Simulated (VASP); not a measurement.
# TePd (P6_3/mmc) in VASP: single point with PBEsol

Aim: the single point of TePd with PBEsol.

Everything below comes from runs of VASP 6.6.1. Logs are shortened: lines on timing, memory, paths and dates and some standing lists are left out, and cuts for length are marked.

## Step 1: The cell of the first run

The structure is hexagonal, space group P6_3/mmc (No. 194). The conventional cell has a = 4.152 Å, b = 4.152 Å, c = 5.672 Å, α = 90.00°, β = 90.00°, γ = 120.00°. Within 3.8 Å of Te (site symmetry -6m2) lie 6 Pd at 2.79 Å and 6 Te at 3.71 Å. Pd (site symmetry -3m) has 6 Te at 2.79 Å and 2 Pd at 2.84 Å within 3.7 Å.

## Step 2: Single point, PBEsol

Input file INCAR:

```
SYSTEM = TePd
ALGO     = Normal         ! electronic algorithm
EDIFF    = 1E-6           ! SCF threshold, eV
ENCUT    = 500            ! plane-wave cutoff, eV
GGA      = PS             ! functional
GGA_COMPAT= .False.      
ISIF     = 2              ! what is computed and relaxed
ISMEAR   = 1              ! smearing method
LASPH    = .True.         ! aspherical terms in the spheres
LCHARG   = .True.         ! write CHGCAR
LELF     = .True.         ! ELF
LREAL    = .False.        ! projectors in reciprocal space
LVHAR    = .True.       
LWAVE    = .False.        ! write WAVECAR
NBANDS   = 24             ! bands
NELM     = 120            ! most SCF steps
PREC     = Accurate       ! precision mode
SIGMA    = 0.1            ! smearing width, eV
```

Input file KPOINTS:

```
k-points
0
Gamma
  6 6 4
  0 0 0
```

Input file POSCAR:

```
TePd
1.0
    4.1521000000      0.0000000000      0.0000000000
   -2.0760500000      3.5958240000      0.0000000000
    0.0000000000      0.0000000000      5.6719000000
Te Pd
2 2
Direct
    0.3333333333      0.6666666667      0.2500000000
    0.6666666667      0.3333333333      0.7500000000
    0.0000000000      0.0000000000      0.0000000000
    0.0000000000      0.0000000000      0.5000000000
```

Potentials or basis: VASP PAW PBE potentials, release 64 (Te, Pd).

The run is started by

```sh
> cat potpaw_PBE.64/Te/POTCAR potpaw_PBE.64/Pd/POTCAR > POTCAR
> mpirun -np 1 vasp_std > vasp.out
```

OUTCAR:

```text
SYSTEM = TePd
   EDIFF = 1E-6
   ENCUT = 500
   GGA = PS
   ISIF = 2
   ISMEAR = 1
   LASPH = .True.
   LREAL = .False.
   NELM = 120
   PREC = Accurate

 ion  position               nearest neighbor table
   1  0.333  0.667  0.250-   3 2.79   4 2.79   3 2.79   4 2.79   3 2.79   4 2.79
   2  0.667  0.333  0.750-   3 2.79   4 2.79   3 2.79   4 2.79   3 2.79   4 2.79
   3  0.000  0.000  0.000-   1 2.79   2 2.79   2 2.79   1 2.79   2 2.79   1 2.79   4 2.84   4 2.84

   4  0.000  0.000  0.500-   1 2.79   2 2.79   2 2.79   1 2.79   2 2.79   1 2.79   3 2.84   3 2.84

  LATTYP: Found a hexagonal cell.
 ALAT       =     4.1521000000
 C/A-ratio  =     1.3660316466

  Lattice vectors:

 A1 = (   4.1521000000,   0.0000000000,   0.0000000000)
 A2 = (  -2.0760500000,   3.5958240000,   0.0000000000)
 A3 = (   0.0000000000,   0.0000000000,   5.6719000000)

Analysis of symmetry for initial positions (statically):
=====================================================================
 Subroutine PRICEL returns:
 Original cell was already a primitive cell.

 Routine SETGRP: Setting up the symmetry group for a
 hexagonal supercell.

 Subroutine GETGRP returns: Found 24 space group operations
 (whereof 12 operations were pure point group operations)
 out of a pool of 24 trial point group operations.

The static configuration has the point symmetry D_3d.
 The point group associated with its full space group is D_6h.

Analysis of symmetry for dynamics (positions and initial velocities):
=====================================================================
 Subroutine PRICEL returns:
 Original cell was already a primitive cell.

 Routine SETGRP: Setting up the symmetry group for a
 hexagonal supercell.

 Subroutine GETGRP returns: Found 24 space group operations
 (whereof 12 operations were pure point group operations)
 out of a pool of 24 trial point group operations.

The dynamic configuration has the point symmetry D_3d.
 The point group associated with its full space group is D_6h.

 Subroutine INISYM returns: Found 24 space group operations
 (whereof 12 operations are pure point group operations),
 and found     1 'primitive' translations

----------------------------------------------------------------------------------------

                                     Primitive cell

  volume of cell :      84.6827

  direct lattice vectors                    reciprocal lattice vectors
     4.152100000  0.000000000  0.000000000     0.240841984  0.139050187  0.000000000
    -2.076050000  3.595824000  0.000000000     0.000000000  0.278100374  0.000000000
     0.000000000  0.000000000  5.671900000     0.000000000  0.000000000  0.176307763

  length of vectors
     4.152100000  4.152099932  5.671900000     0.278100370  0.278100374  0.176307763

  position of ions in fractional coordinates (direct lattice)
     0.333333333  0.666666667  0.250000000
     0.666666667  0.333333333  0.750000000
     0.000000000  0.000000000  0.000000000
     0.000000000  0.000000000  0.500000000

  ion indices of the primitive-cell ions
   primitive index   ion index
                 1           1
                 2           2
                 3           3
                 4           4

----------------------------------------------------------------------------------------

 KPOINTS: k-points

Automatic generation of k-mesh.
 Grid dimensions read from file:
 generate k-points for:    6    6    4

 Generating k-lattice:

  Cartesian coordinates                     Fractional coordinates (reciprocal lattice)
     0.040140331  0.023175031  0.000000000     0.166666667  0.000000000  0.000000000
     0.000000000  0.046350062  0.000000000     0.000000000  0.166666667  0.000000000
     0.000000000  0.000000000  0.044076941     0.000000000  0.000000000  0.250000000

  Length of vectors
     0.046350062  0.046350062  0.044076941

  Shift w.r.t. Gamma in fractional coordinates (k-lattice)
     0.000000000  0.000000000  0.000000000

 Subroutine IBZKPT returns following result:
 ===========================================

 Found     21 irreducible k-points:

 Following reciprocal coordinates:
            Coordinates               Weight
  0.000000  0.000000  0.000000      1.000000
  0.166667  0.000000  0.000000      6.000000
  0.333333 -0.000000  0.000000      6.000000
  0.500000  0.000000  0.000000      3.000000
  0.166667  0.166667  0.000000      6.000000
  0.333333  0.166667  0.000000     12.000000
[... 13 lines left out ...]
  0.333333  0.166667  0.500000     12.000000
  0.333333  0.333333  0.500000      2.000000
   k-points           NKPTS =     21   k-points in BZ     NKDIM =     21   number of bands    NBANDS=     24
   number of dos      NEDOS =    301   number of ions     NIONS =      4
   total plane-waves  NPLWV =  37800
   dimension x,y,z NGX =    30 NGY =   30 NGZ =   42
   dimension x,y,z NGXF=    60 NGYF=   60 NGZF=   84
   ions per type =               2   2
   NGX,Y,Z   is equivalent  to a cutoff of  12.01, 12.01, 12.31 a.u.
   NGXF,Y,Z  is equivalent  to a cutoff of  24.02, 24.02, 24.62 a.u.
 SYSTEM =  TePd
   PREC   = accura    normal or accurate (medium, high low for compatibility)
   ISTART =      0    job   : 0-new  1-cont  2-samecut
   ICHARG =      2    charge: 1-file 2-atom 10-const
   ISPIN  =      1    spin polarized calculation?
   LNONCOLLINEAR =      F non collinear calculations
   LSORBIT =      F    spin-orbit coupling
   LASPH  =      T    aspherical Exc in radial PAW
   ENCUT  =  500.0 eV  36.75 Ry    6.06 a.u.   7.57  7.57 10.34*2*pi/ulx,y,z
   NELM   =    120;   NELMIN=  2; NELMDL= -5     # of ELM steps
   EDIFF  = 0.1E-05   stopping-criterion for ELM
   LREAL  =      F    real-space projection
   EDIFFG = 0.1E-04   stopping-criterion for IOM
   NSW    =      0    number of steps for IOM
   IBRION =     -1    ionic relax: 0-MD 1-quasi-New 2-CG
   NFREE  =      0    steps in history (QN), initial steepest desc. (CG)
   ISIF   =      2    stress and relaxation
   ISYM   =      2    0-nonsym 1-usesym 2-fastsym
   POTIM  = 0.5000    time-step for ionic-motion
   TEBEG  =    0.0;   TEEND  =   0.0 temperature during run
   PSTRESS=    0.0 pullay stress
   NELECT =      32.0000    total number of electrons
   NUPDOWN=      -1.0000    fix difference up-down
   EMIN   =  10.00;   EMAX   =-10.00  energy-range for DOS
   EFERMI =   0.00;   METHOD = LEGACY
   ISMEAR =     1;   SIGMA  =   0.10  broadening in eV -4-tet -1-fermi 0-gaus
   EFERMI_NEDOS =   21; number of points for ismear=-14 and -15
   IALGO  =     38    algorithm
   IMIX   =      4    mixing-type and parameters
     AMIX     =   0.40;   BMIX     =  1.00
     AMIX_MAG =   1.60;   BMIX_MAG =  1.00
  volume/ion in A,a.u.               =      21.17       142.87
  Fermi-wavevector in a.u.,A,eV,Ry     =   1.183568  2.236619 19.059494  1.400833
  Thomas-Fermi vector in A             =   2.319800
   LORBIT       =      0    0 simple, 1 ext, 2 COOP (PROOUT), +10 PAW based schemes
   GGA     = PS    functional components
   LHFCALC =     F    Hartree Fock is set to
   AEXX    =    0.0000 exact exchange contribution
   IVDW    =     0    specifies the selected vdW correction
   LEPSILON=     F    determine dielectric tensor
   LRPA    =     F    only Hartree local field effects (RPA)
 non-spin polarized calculation
 Methfessel and Paxton  Order N= 1 SIGMA  =   0.10
  energy-cutoff  :      500.00
  volume of cell :       84.68
 maximum number of plane-waves:      2169
   NGX = 15   NGY = 15   NGZ = 21

 number of electron      31.9999993 magnetization

 Free energy of the ion-electron system (eV)
  ---------------------------------------------------
  ext. energy  EPLUGINS =         0.00000000
  ---------------------------------------------------
  free energy    TOTEN  =       -20.47215869 eV

  energy without entropy =      -20.46422514  energy(sigma->0) =      -20.46951417

 E-fermi :   9.0036     XC(G=0): -11.2808

 val. band max:        8.9439821439   @ k =   0.1667   0.0000   0.5000
 cond. band min:       9.0231760000   @ k =   0.3333  -0.0000   0.5000
 fundamental gap:      0.0791938561
 Fermi energy:         9.0035853319

 k-point     1 :       0.0000    0.0000    0.0000
  band No.  band energies     occupation
      1      -4.4318      2.00000
      2      -2.0442      2.00000
      3       2.5175      2.00000
      4       3.6089      2.00000
      5       3.6089      2.00000
      6       4.5410      2.00000
[... 16 lines left out ...]
     23      17.1083      0.00000
     24      17.1083      0.00000

 k-point     2 :       0.1667    0.0000    0.0000
  band No.  band energies     occupation
      1      -4.1824      2.00000
      2      -2.1320      2.00000
      3       2.8613      2.00000
      4       3.6942      2.00000
      5       3.8404      2.00000
      6       4.3994      2.00000
[... 16 lines left out ...]
     23      15.3152      0.00000
     24      15.8052      0.00000

 k-point     3 :       0.3333   -0.0000    0.0000
  band No.  band energies     occupation
      1      -3.5332      2.00000
      2      -2.3657      2.00000
      3       3.1738      2.00000
      4       3.7524      2.00000
      5       3.8159      2.00000
      6       4.4633      2.00000
[... 16 lines left out ...]
     23      16.2389      0.00000
     24      17.5302      0.00000
[... 433 lines left out ...]
 k-point    20 :       0.3333    0.1667    0.5000
  band No.  band energies     occupation
      1      -2.7681      2.00000
      2      -2.7681      2.00000
      3       3.0009      2.00000
      4       3.0009      2.00000
      5       4.2707      2.00000
      6       4.2707      2.00000
[... 16 lines left out ...]
     23      16.6792      0.00000
     24      16.6792      0.00000

 k-point    21 :       0.3333    0.3333    0.5000
  band No.  band energies     occupation
      1      -2.6661      2.00000
      2      -2.6661      2.00000
      3       3.2858      2.00000
      4       3.2858      2.00000
      5       3.9499      2.00000
      6       3.9499      2.00000
[... 16 lines left out ...]
     23      17.1021      0.00000
     24      17.1021      0.00000

------------------------ aborting loop because EDIFF is reached ----------------------------------------

  FORCE on cell =-STRESS in cart. coord.  units (eV):
  Direction    XX          YY          ZZ          XY          YZ          ZX
  --------------------------------------------------------------------------------------
  -------------------------------------------------------------------------------------
  Total       -0.3286039     -0.3286039     -0.8697929      0.0000000      0.0000000      0.0000000
  in kB       -6.2171091     -6.2171088    -16.4562786      0.0000000      0.0000000      0.0000000
  external PRESSURE =      -9.6301655 kB  Pullay stress =       0.0000000 kB

 VOLUME and BASIS-vectors are now :
 -----------------------------------------------------------------------------
  energy-cutoff  :      500.00
  volume of cell :       84.68
      direct lattice vectors                 reciprocal lattice vectors
     4.152100000  0.000000000  0.000000000     0.240841984  0.139050187  0.000000000
    -2.076050000  3.595824000  0.000000000     0.000000000  0.278100374  0.000000000
     0.000000000  0.000000000  5.671900000     0.000000000  0.000000000  0.176307763

 POSITION                                       TOTAL-FORCE (eV/Angst)
 -----------------------------------------------------------------------------------
     -0.00000      2.39722      1.41797         0.000000      0.000000      0.000000
      2.07605      1.19861      4.25392        -0.000000     -0.000000      0.000000
      0.00000      0.00000      0.00000        -0.000000      0.000000      0.000000
      0.00000      0.00000      2.83595        -0.000000      0.000000      0.000000
 -----------------------------------------------------------------------------------
    total drift:                               -0.000000      0.000000      0.000000

  FREE ENERGIE OF THE ION-ELECTRON SYSTEM (eV)
  ---------------------------------------------------
  free  energy   TOTEN  =       -20.4721586915 eV

  energy  without entropy=      -20.4642251366  energy(sigma->0) =      -20.46951417
```

It took 27 s on 1 thread of Intel Xeon 8481C, shared host; peak memory 0.2 GiB.

What came out:

- Free energy: -20.4722 eV
- Pressure: -1.0 GPa
- Band gap on the k mesh: zero (bands 16 and 17 overlap by 1.34 eV)

Caveat: the PAW data sets were made with another functional, which shifts forces and pressure a little; spin-orbit coupling is left out, which moves the levels of the heavy elements.

The gap in the log of VASP goes by the Fermi energy; the results here count the filled bands.